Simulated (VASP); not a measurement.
# Mg2Ge (Fm-3m) in VASP: further runs

Aim: see how the results for Mg2Ge move with the level of theory and the settings. Levels: BLYP, r2SCAN, PBEsol. Tasks: single point.

Program: VASP 6.6.1. These are calculated values, not measurements. Logs are shortened: lines on timing, memory, paths and dates and some standing lists are left out, and cuts for length are marked.

## Step 1: The cell of the first run

It takes space group Fm-3m (No. 225, cubic). Conventional cell: a = 6.378 Å, b = 6.378 Å, c = 6.378 Å, α = 90.00°, β = 90.00°, γ = 90.00°. Within 3.6 Å of Mg (site symmetry -43m) lie 4 Ge at 2.76 Å and 6 Mg at 3.19 Å. Within 3.6 Å of Ge (site symmetry m-3m) lie 8 Mg at 2.76 Å.

## Step 2: Single point, BLYP

INCAR reads:

```
  AGGAC = 1.0
  AGGAX = 1.0
  ALDAC = 0.0
  ALDAX = 1.0
  ALGO = Normal
  EDIFF = 1E-6
  ENCUT = 600
  GGA = B5
  GGA_COMPAT = F
  ISIF = 2
  ISMEAR = 0
  LASPH = T
  LCHARG = F
  LREAL = F
  LWAVE = F
  NBANDS = 16
  NELM = 120
  PREC = Accurate
  SIGMA = 0.01
```

KPOINTS reads:

```
k-points
0
Gamma
  8 8 8
```

POSCAR reads:

```
Mg2Ge
1.0
    0.0000000000      3.1890000000      3.1890000000
    3.1890000000      0.0000000000      3.1890000000
    3.1890000000      3.1890000000      0.0000000000
Mg Ge
2 1
Direct
    0.2500000000      0.2500000000      0.2500000000
    0.7500000000      0.7500000000      0.7500000000
    0.0000000000      0.0000000000      0.0000000000
```

Potentials or basis: VASP PAW PBE potentials, release 64 (Mg, Ge_d).

Run with:

```console
> cat potpaw_PBE.64/Mg/POTCAR potpaw_PBE.64/Ge_d/POTCAR > POTCAR
> mpirun -np 1 vasp_std > vasp.out
```

OUTCAR:

```text
EDIFF = 1E-6
   ENCUT = 600
   GGA = B5
   ISIF = 2
   ISMEAR = 0
   LASPH = T
   LREAL = F
   NELM = 120
   PREC = Accurate

 ion  position               nearest neighbor table
   1  0.250  0.250  0.250-   3 2.76   3 2.76   3 2.76   3 2.76   2 3.19   2 3.19   2 3.19   2 3.19
                             2 3.19   2 3.19
   2  0.750  0.750  0.750-   3 2.76   3 2.76   3 2.76   3 2.76   1 3.19   1 3.19   1 3.19   1 3.19
                             1 3.19   1 3.19
   3  0.000  0.000  0.000-   2 2.76   2 2.76   2 2.76   1 2.76   2 2.76   1 2.76   1 2.76   1 2.76

  LATTYP: Found a face centered cubic cell.
 ALAT       =     6.3780000000

  Lattice vectors:

 A1 = (   0.0000000000,   3.1890000000,   3.1890000000)
 A2 = (   3.1890000000,   0.0000000000,   3.1890000000)
 A3 = (   3.1890000000,   3.1890000000,   0.0000000000)

Analysis of symmetry for initial positions (statically):
=====================================================================
 Subroutine PRICEL returns:
 Original cell was already a primitive cell.

 Routine SETGRP: Setting up the symmetry group for a
 face centered cubic supercell.

 Subroutine GETGRP returns: Found 48 space group operations
 (whereof 48 operations were pure point group operations)
 out of a pool of 48 trial point group operations.

The static configuration has the point symmetry O_h .

Analysis of symmetry for dynamics (positions and initial velocities):
=====================================================================
 Subroutine PRICEL returns:
 Original cell was already a primitive cell.

 Routine SETGRP: Setting up the symmetry group for a
 face centered cubic supercell.

 Subroutine GETGRP returns: Found 48 space group operations
 (whereof 48 operations were pure point group operations)
 out of a pool of 48 trial point group operations.

The dynamic configuration has the point symmetry O_h .

 Subroutine INISYM returns: Found 48 space group operations
 (whereof 48 operations are pure point group operations),
 and found     1 'primitive' translations

----------------------------------------------------------------------------------------

                                     Primitive cell

  volume of cell :      64.8625

[... 81 lines left out ...]
   PREC   = accura    normal or accurate (medium, high low for compatibility)
   ISTART =      0    job   : 0-new  1-cont  2-samecut
   ICHARG =      2    charge: 1-file 2-atom 10-const
   ISPIN  =      1    spin polarized calculation?
   LNONCOLLINEAR =      F non collinear calculations
   LSORBIT =      F    spin-orbit coupling
   LASPH  =      T    aspherical Exc in radial PAW
   ENCUT  =  600.0 eV  44.10 Ry    6.64 a.u.   9.01  9.01  9.01*2*pi/ulx,y,z
   NELM   =    120;   NELMIN=  2; NELMDL= -5     # of ELM steps
   EDIFF  = 0.1E-05   stopping-criterion for ELM
   LREAL  =      F    real-space projection
   EDIFFG = 0.1E-04   stopping-criterion for IOM
   NSW    =      0    number of steps for IOM
   IBRION =     -1    ionic relax: 0-MD 1-quasi-New 2-CG
   NFREE  =      0    steps in history (QN), initial steepest desc. (CG)
   ISIF   =      2    stress and relaxation
   ISYM   =      2    0-nonsym 1-usesym 2-fastsym
   POTIM  = 0.5000    time-step for ionic-motion
   TEBEG  =    0.0;   TEEND  =   0.0 temperature during run
   PSTRESS=    0.0 pullay stress
   NELECT =      18.0000    total number of electrons
   NUPDOWN=      -1.0000    fix difference up-down
   EMIN   =  10.00;   EMAX   =-10.00  energy-range for DOS
   EFERMI =   0.00;   METHOD = LEGACY
   ISMEAR =     0;   SIGMA  =   0.01  broadening in eV -4-tet -1-fermi 0-gaus
   EFERMI_NEDOS =   21; number of points for ismear=-14 and -15
   IALGO  =     38    algorithm
   IMIX   =      4    mixing-type and parameters
     AMIX     =   0.40;   BMIX     =  1.00
     AMIX_MAG =   1.60;   BMIX_MAG =  1.00
  volume/ion in A,a.u.               =      21.62       145.90
  Fermi-wavevector in a.u.,A,eV,Ry     =   1.067828  2.017902 15.514122  1.140256
  Thomas-Fermi vector in A             =   2.203456
   LORBIT       =      0    0 simple, 1 ext, 2 COOP (PROOUT), +10 PAW based schemes
   GGA     = B5    functional components
   LHFCALC =     F    Hartree Fock is set to
   AEXX    =    0.0000 exact exchange contribution
   IVDW    =     0    specifies the selected vdW correction
   LEPSILON=     F    determine dielectric tensor
   LRPA    =     F    only Hartree local field effects (RPA)
 non-spin polarized calculation
 Gauss-broadening in eV      SIGMA  =   0.01
  energy-cutoff  :      600.00
  volume of cell :       64.86
 maximum number of plane-waves:      2200
   NGX = 17   NGY = 17   NGZ = 17

 number of electron      18.0000009 magnetization

 Free energy of the ion-electron system (eV)
  ---------------------------------------------------
  ext. energy  EPLUGINS =         0.00000000
  ---------------------------------------------------
  free energy    TOTEN  =        -6.41911363 eV

  energy without entropy =       -6.41911363  energy(sigma->0) =       -6.41911363

 E-fermi :   4.1354     XC(G=0):  -8.5176

 val. band max:        3.9893796193   @ k =   0.0000   0.0000   0.0000
 cond. band min:       4.4371865533   @ k =   0.5000   0.5000   0.0000
 fundamental gap:      0.4478069340
 Fermi energy:         4.1353882347

 k-point     1 :       0.0000    0.0000    0.0000
  band No.  band energies     occupation
      1     -19.5563      2.00000
      2     -19.5563      2.00000
      3     -19.5563      2.00000
      4     -19.5372      2.00000
      5     -19.5372      2.00000
      6      -5.7570      2.00000
[... 433 lines left out ...]
      3     -19.5546      2.00000
      4     -19.5372      2.00000
      5     -19.5367      2.00000
      6      -4.3474      2.00000
[... 8 lines left out ...]
     15      11.6231      0.00000
     16      12.6401      0.00000

 [... further k-points ...]
[... 5 lines left out ...]
  --------------------------------------------------------------------------------------
  -------------------------------------------------------------------------------------
  Total        0.8406249      0.8406249      0.8406249      0.0000000      0.0000000     -0.0000000
  in kB       20.7643937     20.7643937     20.7643937      0.0000000      0.0000000     -0.0000000
  external PRESSURE =      20.7643937 kB  Pullay stress =       0.0000000 kB

 VOLUME and BASIS-vectors are now :
 -----------------------------------------------------------------------------
  energy-cutoff  :      600.00
  volume of cell :       64.86
      direct lattice vectors                 reciprocal lattice vectors
     0.000000000  3.189000000  3.189000000    -0.156788962  0.156788962  0.156788962
     3.189000000  0.000000000  3.189000000     0.156788962 -0.156788962  0.156788962
     3.189000000  3.189000000  0.000000000     0.156788962  0.156788962 -0.156788962

 POSITION                                       TOTAL-FORCE (eV/Angst)
 -----------------------------------------------------------------------------------
      1.59450      1.59450      1.59450         0.000000      0.000000      0.000000
      4.78350      4.78350      4.78350        -0.000000     -0.000000     -0.000000
      0.00000      0.00000      0.00000        -0.000000      0.000000     -0.000000
 -----------------------------------------------------------------------------------
    total drift:                               -0.000000      0.000000      0.000000

  FREE ENERGIE OF THE ION-ELECTRON SYSTEM (eV)
  ---------------------------------------------------
  free  energy   TOTEN  =        -6.4191136289 eV

  energy  without entropy=       -6.4191136289  energy(sigma->0) =       -6.41911363
```

OSZICAR:

```text
N       E                     dE             d eps       ncg     rms          rms(c)
DAV:   1     0.896730899026E+02    0.89673E+02   -0.95112E+03  1000   0.205E+03
DAV:   2     0.477213778644E+01   -0.84901E+02   -0.81486E+02  1008   0.436E+02
DAV:   3    -0.664412457040E+01   -0.11416E+02   -0.11387E+02  1168   0.934E+01
DAV:   4    -0.697067067260E+01   -0.32655E+00   -0.32651E+00  1120   0.161E+01
DAV:   5    -0.697808436264E+01   -0.74137E-02   -0.74136E-02  1240   0.264E+00    0.344E+00
DAV:   6    -0.648988124365E+01    0.48820E+00   -0.62828E-01  1096   0.431E+00    0.172E+00
DAV:   7    -0.641215760453E+01    0.77724E-01   -0.32474E-01  1160   0.359E+00    0.581E-01
DAV:   8    -0.641892373819E+01   -0.67661E-02   -0.26859E-02  1168   0.239E+00    0.149E-01
DAV:   9    -0.641902955469E+01   -0.10582E-03   -0.24534E-03  1208   0.832E-01    0.357E-02
DAV:  10    -0.641910829043E+01   -0.78736E-04   -0.15781E-04  1096   0.922E-02    0.177E-02
DAV:  11    -0.641911339114E+01   -0.51007E-05   -0.17777E-05  1056   0.258E-02    0.235E-03
DAV:  12    -0.641911362893E+01   -0.23779E-06   -0.11596E-06   976   0.820E-03
   1 F= -.64191136E+01 E0= -.64191136E+01  d E =-.858462E-97
```

stdout:

```text
POSCAR found type information on POSCAR MgGe
 POSCAR found :  2 types and       3 ions
 scaLAPACK will be used
 -----------------------------------------------------------------------------
|                                                                             |
|                                                                             |
|     You enforced a specific xc type in the INCAR file but a different       |
|     I HOPE YOU KNOW WHAT YOU ARE DOING!                                     |
|                                                                             |
 -----------------------------------------------------------------------------

 LDA part: xc-table for (Slater(with rela. corr.)+VWN5), standard interpolation
 POSCAR, INCAR and KPOINTS ok, starting setup
 FFT: planning ... GRIDC
 FFT: planning ... GRID_SOFT
 FFT: planning ... GRID
 WAVECAR not read
 entering main loop
```

It took 48 s on 1 thread of Intel Xeon Platinum 8259CL at 2.50GHz (Skylake/Cascade Lake), shared host; peak memory 0.22 GiB.

Results:

```yaml
Free_energy: -6.4191 eV
Pressure: 2.1 GPa
Band_gap_on_the_k_mesh: 0.45 eV, indirect (least direct gap 1.15 eV)
```

Caveat: the PAW data sets were made with another functional, which shifts forces and pressure a little. A k mesh can miss the band edges.

## Step 3: Single point, r2SCAN

POSCAR is that of step 2.

INCAR.step1 reads:

```
  PREC = Accurate
  ENCUT = 660
  ISMEAR = 0
  SIGMA = 0.01
  LREAL = False
  LASPH = True
  NELM = 120
  NBANDS = 16
  GGA = PE
  ALGO = Normal
  EDIFF = 1E-5
  LWAVE = True
  LCHARG = False
  GGA_COMPAT = False
```

INCAR.step2 reads:

```
  PREC = Accurate
  ENCUT = 660
  EDIFF = 1E-6
  ISMEAR = 0
  SIGMA = 0.01
  LREAL = False
  LASPH = True
  NELM = 120
  ALGO = Normal
  ISIF = 2
  LWAVE = False
  LCHARG = False
  METAGGA = R2SCAN
  LMIXTAU = True
  NBANDS = 16
  ISTART = 1
  GGA_COMPAT = False
```

KPOINTS reads:

```
Automatic mesh
0
Gamma
  8 8 8
```

Potentials or basis: VASP PAW PBE potentials, release 64 (Mg, Ge_d).

Run with:

```console
> cat potpaw_PBE.64/Mg/POTCAR potpaw_PBE.64/Ge_d/POTCAR > POTCAR
> cp INCAR.step1 INCAR
> mpirun -np 1 vasp_std > vasp.out
> cp INCAR.step2 INCAR
> mpirun -np 1 vasp_std > vasp.out
```

Run time: 3.5 min. Hardware: 1 thread of Intel Xeon Platinum 8259CL at 2.50GHz (Skylake/Cascade Lake), shared host; peak memory 0.27 GiB.

It converged, with:

| Item | Value |
| --- | --- |
| Free energy | -23.2276 eV |
| Pressure | -0.6 GPa |
| Band gap on the k mesh | 0.44 eV, indirect (least direct gap 1.62 eV) |

Levels at points of the mesh, in eV from the valence-band top:
```
           k point  band 5  band 6  band 7  band 8  band 9  band 10  band 11  band 12  band 13  band 14
(0.00, 0.00, 0.00)  -24.17  -10.15    0.00    0.00    0.00     1.62     3.16     3.16     3.16     6.48
(0.50, 0.00, 0.00)  -24.17   -8.86   -4.97   -0.77   -0.77     1.51     3.09     3.09     5.49     8.76
(0.50, 0.50, 0.00)  -24.17   -8.37   -4.62   -2.09   -2.09     0.44     0.96     8.64     8.64     9.50
```

Caveat: the PAW data sets were made with another functional, which shifts forces and pressure a little.

(Continued in part 2 of 2.)
